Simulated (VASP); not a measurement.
Here is a VASP 6.6.1 calculation.

File INCAR:

```
SYSTEM = LiC12
ALGO = Normal
EDIFF = 1E-6
ENCUT = 520
GGA = PE
ISIF = 2
ISMEAR = 0
LASPH = .True.
LCHARG = .False.
LREAL = .False.
LWAVE = .False.
NBANDS = 38
NELM = 100
PREC = Accurate
SIGMA = 0.1
```

File KPOINTS:

```
k-points
0
Gamma
  6 6 4
  0 0 0
```

Contents of POSCAR:

```
LiC12
1.0
    4.2791360000      0.0000000000      0.0000000000
   -2.1395680000      3.7058410000      0.0000000000
    0.0000000000      0.0000000000      7.0269650000
Li C
1 12
Direct
    0.0000000000      0.0000000000      0.0000000000
    0.6668190000      0.6668190000      0.7355300000
    0.3331810000      0.0000000000      0.7355300000
    0.0000000000      0.3331810000      0.7355300000
    0.3331810000      0.3331810000      0.7355300000
    0.6668190000      0.0000000000      0.7355300000
    0.0000000000      0.6668190000      0.7355300000
    0.3331810000      0.3331810000      0.2644700000
    0.6668190000      0.0000000000      0.2644700000
    0.0000000000      0.6668190000      0.2644700000
    0.6668190000      0.6668190000      0.2644700000
    0.3331810000      0.0000000000      0.2644700000
    0.0000000000      0.3331810000      0.2644700000
```

Potentials or basis: VASP PAW PBE potentials, release 64 (Li_sv, C).

Run with:

```console
$ cat potpaw_PBE.64/Li_sv/POTCAR potpaw_PBE.64/C/POTCAR > POTCAR
$ mpirun -np 1 vasp_std > vasp.out
```

(1) What does it give for the largest force?

(2) Estimate the band gap on the k mesh.

Answers

(1) 0.018 eV/Å.

(2) none (metal or under the smearing width).

Time and hardware: the PBE single point behind this (13 atoms in its input) needed 36 s (wall time) on one MPI rank of Intel Xeon 6975P-C (Granite Rapids). The host was shared, so the time is rough.
